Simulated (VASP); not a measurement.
# AlN in VASP: further runs

AlN is run at these levels: PBE; tasks: single point.

Everything below comes from runs of VASP 6.6.1. Logs are shortened: lines on timing, memory, paths and dates and some standing lists are left out, and cuts for length are marked.

### Step 1. The cell of the first run

The typed cell holds 32 atoms: a = 6.260 Å, b = 6.260 Å, c = 10.035 Å, α = 90.00°, β = 90.00°, γ = 120.00°.

### Step 2. Single point, PBE

INCAR

```
PREC = Accurate
ENCUT = 600
EDIFF = 1E-6
ISMEAR = -1
SIGMA = 0.01
LREAL = Auto
LASPH = T
NELM = 120
ALGO = Normal
ISIF = 2
LWAVE = F
LCHARG = T
GGA = PE
LELF = T
LVHAR = T
NBANDS = 86
GGA_COMPAT = F
```

KPOINTS

```
Automatic mesh
0
Gamma
  1 1 1
  0.25 0.25 0.25
```

POSCAR

```
AlN
1.0
    6.2595139365      0.0000000578      0.0000000000
   -3.1297570183      5.4208980555      0.0000000000
    0.0000000000      0.0000000000     10.0348064907
Al N
16 16
Direct
    0.3335521374      0.1664662770      0.2500111517
    0.1664662770      0.3335521374      0.5000111517
    0.3335521374      0.1664662770      0.7500111517
    0.1664662770      0.3335521374      1.0000111517
    0.3335521374      0.6664662770      0.2500111517
    0.1664662770      0.8335521374      0.5000111517
    0.3335521374      0.6664662770      0.7500111517
    0.1664662770      0.8335521374      1.0000111517
    0.8335521374      0.1664662770      0.2500111517
    0.6664662770      0.3335521374      0.5000111517
    0.8335521374      0.1664662770      0.7500111517
    0.6664662770      0.3335521374      1.0000111517
    0.8335521374      0.6664662770      0.2500111517
    0.6664662770      0.8335521374      0.5000111517
    0.8335521374      0.6664662770      0.7500111517
    0.6664662770      0.8335521374      1.0000111517
    0.3319668403      0.1680147452      0.4399888483
    0.1680147452      0.3319668403      0.1899888483
    0.3319668403      0.1680147452      0.9399888483
    0.1680147452      0.3319668403      0.6899888483
    0.3319668403      0.6680147452      0.4399888483
    0.1680147452      0.8319668403      0.1899888483
    0.3319668403      0.6680147452      0.9399888483
    0.1680147452      0.8319668403      0.6899888483
    0.8319668403      0.1680147452      0.4399888483
    0.6680147452      0.3319668403      0.1899888483
    0.8319668403      0.1680147452      0.9399888483
    0.6680147452      0.3319668403      0.6899888483
    0.8319668403      0.6680147452      0.4399888483
    0.6680147452      0.8319668403      0.1899888483
    0.8319668403      0.6680147452      0.9399888483
    0.6680147452      0.8319668403      0.6899888483
```

Potentials or basis: VASP PAW PBE potentials, release 64 (Al, N).

On the command line:

```sh
$ cat potpaw_PBE.64/Al/POTCAR potpaw_PBE.64/N/POTCAR > POTCAR
$ mpirun -np 1 vasp_std > vasp.out
```

OUTCAR:

```text
PREC = Accurate
   ENCUT = 600
   EDIFF = 1E-6
   ISMEAR = -1
   LREAL = Auto
   LASPH = T
   NELM = 120
   ISIF = 2
   GGA = PE

 ion  position               nearest neighbor table
   1  0.334  0.166  0.250-  18 1.89  17 1.91  26 1.91  22 1.91  10 3.09  12 3.09   6 3.09   8 3.09
                             2 3.09   4 3.09   9 3.13   9 3.13   5 3.13   5 3.13  13 3.13  13 3.13
   2  0.166  0.334  0.500-  17 1.89  20 1.91  21 1.91  25 1.91   9 3.09  11 3.09   5 3.09   7 3.09
                             1 3.09   3 3.09  10 3.13  10 3.13   6 3.13   6 3.13  14 3.13  14 3.13
   3  0.334  0.166  0.750-  20 1.89  19 1.91  28 1.91  24 1.91  10 3.09  12 3.09   6 3.09   8 3.09
                             2 3.09   4 3.09  11 3.13  11 3.13   7 3.13   7 3.13  15 3.13  15 3.13
   4  0.166  0.334  0.000-  19 1.89  18 1.91  23 1.91  27 1.91   9 3.09  11 3.09   5 3.09   7 3.09
                             1 3.09   3 3.09  12 3.13  12 3.13   8 3.13   8 3.13  16 3.13  16 3.13
   5  0.334  0.666  0.250-  22 1.89  21 1.91  30 1.91  18 1.91  14 3.09  16 3.09   2 3.09   4 3.09
                             6 3.09   8 3.09  13 3.13  13 3.13   1 3.13   1 3.13   9 3.13   9 3.13
   6  0.166  0.834  0.500-  21 1.89  24 1.91  17 1.91  29 1.91  13 3.09  15 3.09   1 3.09   3 3.09
                             5 3.09   7 3.09  14 3.13  14 3.13   2 3.13   2 3.13  10 3.13  10 3.13
   7  0.334  0.666  0.750-  24 1.89  23 1.91  32 1.91  20 1.91  14 3.09  16 3.09   2 3.09   4 3.09
                             6 3.09   8 3.09  15 3.13  15 3.13   3 3.13   3 3.13  11 3.13  11 3.13
   8  0.166  0.834  0.000-  23 1.89  22 1.91  19 1.91  31 1.91  13 3.09  15 3.09   1 3.09   3 3.09
                             5 3.09   7 3.09  16 3.13  16 3.13   4 3.13   4 3.13  12 3.13  12 3.13
   9  0.834  0.166  0.250-  26 1.89  25 1.91  18 1.91  30 1.91   2 3.09   4 3.09  14 3.09  16 3.09
                            10 3.09  12 3.09   1 3.13   1 3.13  13 3.13  13 3.13   5 3.13   5 3.13
  10  0.666  0.334  0.500-  25 1.89  28 1.91  29 1.91  17 1.91   1 3.09   3 3.09  13 3.09  15 3.09
                             9 3.09  11 3.09   2 3.13   2 3.13  14 3.13  14 3.13   6 3.13   6 3.13
  11  0.834  0.166  0.750-  28 1.89  27 1.91  20 1.91  32 1.91   2 3.09   4 3.09  14 3.09  16 3.09
                            10 3.09  12 3.09   3 3.13   3 3.13  15 3.13  15 3.13   7 3.13   7 3.13
[... 31 lines left out ...]
  Lattice vectors:

 A1 = (   6.2595139365,   0.0000000578,   0.0000000000)
 A2 = (  -3.1297570183,   5.4208980555,   0.0000000000)
 A3 = (   0.0000000000,   0.0000000000,  10.0348064907)

Analysis of symmetry for initial positions (statically):
=====================================================================
 Subroutine PRICEL returns following result:

  LATTYP: Found a hexagonal cell.
 ALAT       =     3.1297569683
 C/A-ratio  =     1.6031287082

  Lattice vectors:

 A1 = (   3.1297569683,   0.0000000289,   0.0000000000)
 A2 = (  -1.5648785091,   2.7104490278,   0.0000000000)
 A3 = (   0.0000000000,   0.0000000000,   5.0174032453)

   8 primitive cells build up your supercell.

 Routine SETGRP: Setting up the symmetry group for a
 hexagonal supercell.

 Subroutine GETGRP returns: Found  2 space group operations
 (whereof  1 operations were pure point group operations)
 out of a pool of 24 trial point group operations.

The static configuration has the point symmetry C_1 .
 The point group associated with its full space group is C_1h.

Analysis of symmetry for dynamics (positions and initial velocities):
=====================================================================
 Subroutine PRICEL returns following result:

  LATTYP: Found a hexagonal cell.
 ALAT       =     3.1297569683
 C/A-ratio  =     1.6031287082

  Lattice vectors:

 A1 = (   3.1297569683,   0.0000000289,   0.0000000000)
 A2 = (  -1.5648785091,   2.7104490278,   0.0000000000)
 A3 = (   0.0000000000,   0.0000000000,   5.0174032453)

   8 primitive cells build up your supercell.

 Routine SETGRP: Setting up the symmetry group for a
 hexagonal supercell.

 Subroutine GETGRP returns: Found  2 space group operations
 (whereof  1 operations were pure point group operations)
 out of a pool of 24 trial point group operations.

The dynamic configuration has the point symmetry C_1 .
 The point group associated with its full space group is C_1h.

 Subroutine INISYM returns: Found  2 space group operations
 (whereof  1 operations are pure point group operations),
 and found     8 'primitive' translations

----------------------------------------------------------------------------------------

                                     Primitive cell

  volume of cell :      42.5629

  direct lattice vectors                    reciprocal lattice vectors
     3.129756968  0.000000029  0.000000000     0.319513625  0.184471281  0.000000000
    -1.564878509  2.710449028  0.000000000    -0.000000003  0.368942557  0.000000000
     0.000000000  0.000000000  5.017403245     0.000000000  0.000000000  0.199306285

  length of vectors
     3.129756968  3.129756968  5.017403245     0.368942557  0.368942557  0.199306285

  position of ions in fractional coordinates (direct lattice)
     0.667104275  0.332932554  0.500022303
     0.332932554  0.667104275  0.000022303
     0.663933681  0.336029490  0.879977697
     0.336029490  0.663933681  0.379977697

  ion indices of the primitive-cell ions
   primitive index   ion index
                 1           1
                 2           2
                 3          17
                 4          18

----------------------------------------------------------------------------------------

 KPOINTS: Automatic mesh

Automatic generation of k-mesh.
 Grid dimensions read from file:
 generate k-points for:    1    1    1

 Generating k-lattice:

  Cartesian coordinates                     Fractional coordinates (reciprocal lattice)
     0.159756813  0.092235641  0.000000000     1.000000000  0.000000000  0.000000000
    -0.000000002  0.184471278  0.000000000     0.000000000  1.000000000  0.000000000
     0.000000000  0.000000000  0.099653142     0.000000000  0.000000000  1.000000000

  Length of vectors
     0.184471278  0.184471278  0.099653142

  Shift w.r.t. Gamma in fractional coordinates (k-lattice)
     0.250000000  0.250000000  0.250000000

 Subroutine IBZKPT returns following result:
 ===========================================

 Found      4 irreducible k-points:

 Following reciprocal coordinates:
            Coordinates               Weight
  0.250000  0.250000  0.250000      2.000000
 -0.250000  0.500000  0.250000      4.000000
  0.500000  0.250000  0.250000      4.000000
 -0.250000 -0.250000  0.250000      2.000000
   k-points           NKPTS =      4   k-points in BZ     NKDIM =      4   number of bands    NBANDS=     86
   number of dos      NEDOS =    301   number of ions     NIONS =     32
   total plane-waves  NPLWV = 200000
   dimension x,y,z NGX =    50 NGY =   50 NGZ =   80
   dimension x,y,z NGXF=   100 NGYF=  100 NGZF=  160
   ions per type =              16  16
   NGX,Y,Z   is equivalent  to a cutoff of  13.28, 13.28, 13.25 a.u.
   NGXF,Y,Z  is equivalent  to a cutoff of  26.56, 26.56, 26.51 a.u.
 SYSTEM =  unknown system
   PREC   = accura    normal or accurate (medium, high low for compatibility)
   ISTART =      0    job   : 0-new  1-cont  2-samecut
   ICHARG =      2    charge: 1-file 2-atom 10-const
   ISPIN  =      1    spin polarized calculation?
   LNONCOLLINEAR =      F non collinear calculations
   LSORBIT =      F    spin-orbit coupling
   LASPH  =      T    aspherical Exc in radial PAW
   ENCUT  =  600.0 eV  44.10 Ry    6.64 a.u.  12.50 12.50 20.04*2*pi/ulx,y,z
   NELM   =    120;   NELMIN=  2; NELMDL= -5     # of ELM steps
   EDIFF  = 0.1E-05   stopping-criterion for ELM
   LREAL  =      T    real-space projection
   EDIFFG = 0.1E-04   stopping-criterion for IOM
   NSW    =      0    number of steps for IOM
   IBRION =     -1    ionic relax: 0-MD 1-quasi-New 2-CG
   NFREE  =      0    steps in history (QN), initial steepest desc. (CG)
   ISIF   =      2    stress and relaxation
   ISYM   =      2    0-nonsym 1-usesym 2-fastsym
   POTIM  = 0.5000    time-step for ionic-motion
   TEBEG  =    0.0;   TEEND  =   0.0 temperature during run
   PSTRESS=    0.0 pullay stress
   NELECT =     128.0000    total number of electrons
   NUPDOWN=      -1.0000    fix difference up-down
   EMIN   =  10.00;   EMAX   =-10.00  energy-range for DOS
   EFERMI =   0.00;   METHOD = LEGACY
   ISMEAR =    -1;   SIGMA  =   0.01  broadening in eV -4-tet -1-fermi 0-gaus
   EFERMI_NEDOS =   21; number of points for ismear=-14 and -15
   IALGO  =     38    algorithm
   IMIX   =      4    mixing-type and parameters
     AMIX     =   0.40;   BMIX     =  1.00
     AMIX_MAG =   1.60;   BMIX_MAG =  1.00
  volume/ion in A,a.u.               =      10.64        71.81
  Fermi-wavevector in a.u.,A,eV,Ry     =   1.181511  2.232733 18.993310  1.395969
  Thomas-Fermi vector in A             =   2.317783
   LORBIT       =      0    0 simple, 1 ext, 2 COOP (PROOUT), +10 PAW based schemes
   GGA     = PE    functional components
   LHFCALC =     F    Hartree Fock is set to
   AEXX    =    0.0000 exact exchange contribution
   IVDW    =     0    specifies the selected vdW correction
   LEPSILON=     F    determine dielectric tensor
   LRPA    =     F    only Hartree local field effects (RPA)
 non-spin polarized calculation
  energy-cutoff  :      600.00
  volume of cell :      340.50
 maximum number of plane-waves:     11348
   NGX = 25   NGY = 25   NGZ = 41

 number of electron     127.9999988 magnetization

 Free energy of the ion-electron system (eV)
  ---------------------------------------------------
  ext. energy  EPLUGINS =         0.00000000
  ---------------------------------------------------
  free energy    TOTEN  =      -241.33967320 eV

  energy without entropy =     -241.33967320  energy(sigma->0) =     -241.33967320

 E-fermi :   5.8233     XC(G=0): -10.8437

 val. band max:        5.5608566064   @ k =  -0.2500  -0.2500   0.2500
 cond. band min:      11.2967718759   @ k =  -0.2500   0.5000   0.2500
 fundamental gap:      5.7359152694
 Fermi energy:         5.8233008473

 k-point     1 :       0.2500    0.2500    0.2500
  band No.  band energies     occupation
      1      -8.5441      2.00000
      2      -8.1388      2.00000
      3      -7.9124      2.00000
      4      -7.9124      2.00000
      5      -7.5768      2.00000
      6      -7.5768      2.00000
[... 305 lines left out ...]
     75      12.9932      0.00000
     76      12.9932      0.00000
 [bands above 76 left out]

------------------------ aborting loop because EDIFF is reached ----------------------------------------

  FORCE on cell =-STRESS in cart. coord.  units (eV):
  Direction    XX          YY          ZZ          XY          YZ          ZX
  --------------------------------------------------------------------------------------
  -------------------------------------------------------------------------------------
  Total       -3.8454707     -5.9288617      4.9910915     -1.8042694     -0.0075888     -0.0043814
  in kB      -18.0941936    -27.8972276     23.4847132     -8.4896761     -0.0357077     -0.0206159
  external PRESSURE =      -7.5022360 kB  Pullay stress =       0.0000000 kB

 VOLUME and BASIS-vectors are now :
 -----------------------------------------------------------------------------
  energy-cutoff  :      600.00
  volume of cell :      340.50
      direct lattice vectors                 reciprocal lattice vectors
     6.259513937  0.000000058  0.000000000     0.159756813  0.092235641  0.000000000
    -3.129757018  5.420898056  0.000000000    -0.000000002  0.184471278  0.000000000
     0.000000000  0.000000000 10.034806491     0.000000000  0.000000000  0.099653142

 POSITION                                       TOTAL-FORCE (eV/Angst)
 -----------------------------------------------------------------------------------
      1.56688      0.90240      2.50881         0.114703     -0.068052      0.010588
     -0.00194      1.80815      5.01752        -0.116286      0.065309      0.010588
      1.56688      0.90240      7.52622         0.114703     -0.068052      0.010588
     -0.00194      1.80815      0.00011        -0.116286      0.065309      0.010588
      0.00200      3.61285      2.50881         0.114703     -0.068052      0.010588
     -1.56682      4.51860      5.01752        -0.116286      0.065309      0.010588
[... 24 lines left out ...]
      3.11698      3.62124      9.43261         0.178324     -0.101127     -0.010588
      1.57759      4.51001      6.92390        -0.176741      0.103870     -0.010588
 -----------------------------------------------------------------------------------
    total drift:                               -0.000432     -0.000748     -0.001815

  FREE ENERGIE OF THE ION-ELECTRON SYSTEM (eV)
  ---------------------------------------------------
  free  energy   TOTEN  =      -241.3396732009 eV

  energy  without entropy=     -241.3396732009  energy(sigma->0) =     -241.33967320
```

Wall time 7.4 min (1 thread of Intel Xeon 8259CL, shared host); peak memory 0.48 GiB.

Results:

- Free energy: -241.3397 eV
- Pressure: -0.8 GPa
- Largest force: 0.205 eV/Å
- Band gap on the k mesh: 5.74 eV

Forces in eV/Å, atoms in the order of the input:
```
Al   0.115 -0.068  0.011
Al  -0.116  0.065  0.011
Al   0.115 -0.068  0.011
Al  -0.116  0.065  0.011
Al   0.115 -0.068  0.011
Al  -0.116  0.065  0.011
Al   0.115 -0.068  0.011
Al  -0.116  0.065  0.011
Al   0.115 -0.068  0.011
Al  -0.116  0.065  0.011
Al   0.115 -0.068  0.011
Al  -0.116  0.065  0.011
Al   0.115 -0.068  0.011
Al  -0.116  0.065  0.011
Al   0.115 -0.068  0.011
Al  -0.116  0.065  0.011
N    0.178 -0.101 -0.011
N   -0.177  0.104 -0.011
N    0.178 -0.101 -0.011
N   -0.177  0.104 -0.011
N    0.178 -0.101 -0.011
N   -0.177  0.104 -0.011
N    0.178 -0.101 -0.011
N   -0.177  0.104 -0.011
N    0.178 -0.101 -0.011
N   -0.177  0.104 -0.011
N    0.178 -0.101 -0.011
N   -0.177  0.104 -0.011
N    0.178 -0.101 -0.011
N   -0.177  0.104 -0.011
N    0.178 -0.101 -0.011
N   -0.177  0.104 -0.011
```

Caveat: the k points lie up to 1.16 Å⁻¹ apart; a shifted mesh leaves out Γ, where band edges can lie.

### Step 3. Single point, PBE

INCAR

```
SYSTEM = AlN
PREC = Accurate ; ENCUT = 600
EDIFF = 1E-6 ; ISMEAR = -1
SIGMA = 0.01 ; LREAL = Auto
LASPH = .TRUE. ; NELM = 120
ALGO = Normal ; ISIF = 2
LWAVE = .FALSE. ; LCHARG = .FALSE.
GGA = PE ; NBANDS = 86
GGA_COMPAT = .FALSE.
```

KPOINTS is that of step 2.

POSCAR

```
AlN
1.0
    6.2595139365      0.0000000578      0.0000000000
   -3.1297570183      5.4208980555      0.0000000000
    0.0000000000      0.0000000000     10.0348064907
Al N
16 16
Direct
    0.3344645747      0.1653611194      0.2483817691
    0.1674536726      0.3324527478      0.4983755853
    0.3344874647      0.1653643776      0.7483864721
    0.1674541676      0.3324368212      0.9983843751
    0.3344853082      0.6653777682      0.2483812464
    0.1674225844      0.8324266488      0.4983852273
    0.3344917691      0.6653684376      0.7483799912
    0.1674443473      0.8324404130      0.9983825173
    0.8344840149      0.1653684239      0.2483826557
    0.6674455242      0.3324360290      0.4983913848
    0.8344939502      0.1653515716      0.7483872538
    0.6674293510      0.3324188725      0.9983817366
    0.8344811282      0.6653739982      0.2483952517
    0.6674459034      0.8324443049      0.4983844408
    0.8344578638      0.6653591069      0.7483801254
    0.6674511770      0.8324504547      0.9983940751
    0.3329280808      0.1668770525      0.4383060803
    0.1689432690      0.3309003571      0.1883038092
    0.3329425786      0.1668617406      0.9383017231
    0.1689573995      0.3308950059      0.6883031562
    0.3329488033      0.6668869033      0.4383058521
    0.1689284883      0.8308924915      0.1883036889
    0.3329474604      0.6668663209      0.9382999565
    0.1689354761      0.8308953951      0.6883077698
    0.8329328048      0.1668787141      0.4383050319
    0.6689251542      0.3308899387      0.1883073112
    0.8329520001      0.1668755756      0.9383093153
    0.6689450293      0.3308868819      0.6883122436
    0.8329340821      0.6668689974      0.4383110518
    0.6689447549      0.8309049465      0.1883142663
    0.8329294233      0.6668635613      0.9383076691
    0.6689510589      0.8308947974      0.6883099637
```

Potentials or basis: VASP PAW PBE potentials, release 64 (Al, N).

On the command line:

```sh
$ cat potpaw_PBE.64/Al/POTCAR potpaw_PBE.64/N/POTCAR > POTCAR
$ mpirun -np 1 vasp_std > vasp.out
```

Wall time 12 min (1 thread of Intel Xeon 8259CL, shared host); peak memory 0.51 GiB.

It converged, with:

```
Free energy            : -241.3402 eV
Pressure               : -0.7 GPa
Largest force          : 0.203 eV/Å
Band gap on the k mesh : 5.74 eV
```

Forces in eV/Å, atoms in the order of the input:
```
Al   0.117 -0.067  0.004
Al  -0.118  0.063  0.006
Al   0.115 -0.068  0.002
Al  -0.117  0.065  0.004
Al   0.115 -0.068  0.003
Al  -0.116  0.066  0.005
Al   0.114 -0.067  0.003
Al  -0.117  0.062  0.003
Al   0.114 -0.066  0.003
Al  -0.119  0.063  0.004
Al   0.115 -0.065  0.003
Al  -0.116  0.066  0.005
Al   0.115 -0.069  0.001
Al  -0.117  0.065  0.005
Al   0.118 -0.067  0.005
Al  -0.116  0.063  0.003
N    0.177 -0.099 -0.004
N   -0.175  0.102 -0.003
N    0.175 -0.098 -0.003
N   -0.175  0.102 -0.004
N    0.175 -0.099 -0.004
N   -0.174  0.101 -0.003
N    0.175 -0.097 -0.002
N   -0.174  0.101 -0.004
N    0.177 -0.098 -0.003
N   -0.174  0.102 -0.003
N    0.176 -0.099 -0.004
N   -0.174  0.101 -0.004
N    0.176 -0.098 -0.004
N   -0.174  0.101 -0.004
N    0.176 -0.098 -0.004
N   -0.176  0.102 -0.005
```

Stress tensor (GPa, compression positive):
```
-1.84 -0.83  0.00
-0.83 -2.79 -0.01
 0.00 -0.01  2.39
```

Levels at points of the mesh, in eV from the valence-band top:
| k point | band 62 | band 63 | band 64 | band 65 | band 66 | band 67 |
| --- | --- | --- | --- | --- | --- | --- |
| (0.25, 0.25, 0.25) | -0.37 | -0.26 | 0.00 | 5.79 | 6.35 | 6.49 |

Caveat: the k points lie up to 1.16 Å⁻¹ apart; a shifted mesh leaves out Γ, where band edges can lie. A k mesh can miss the band edges.
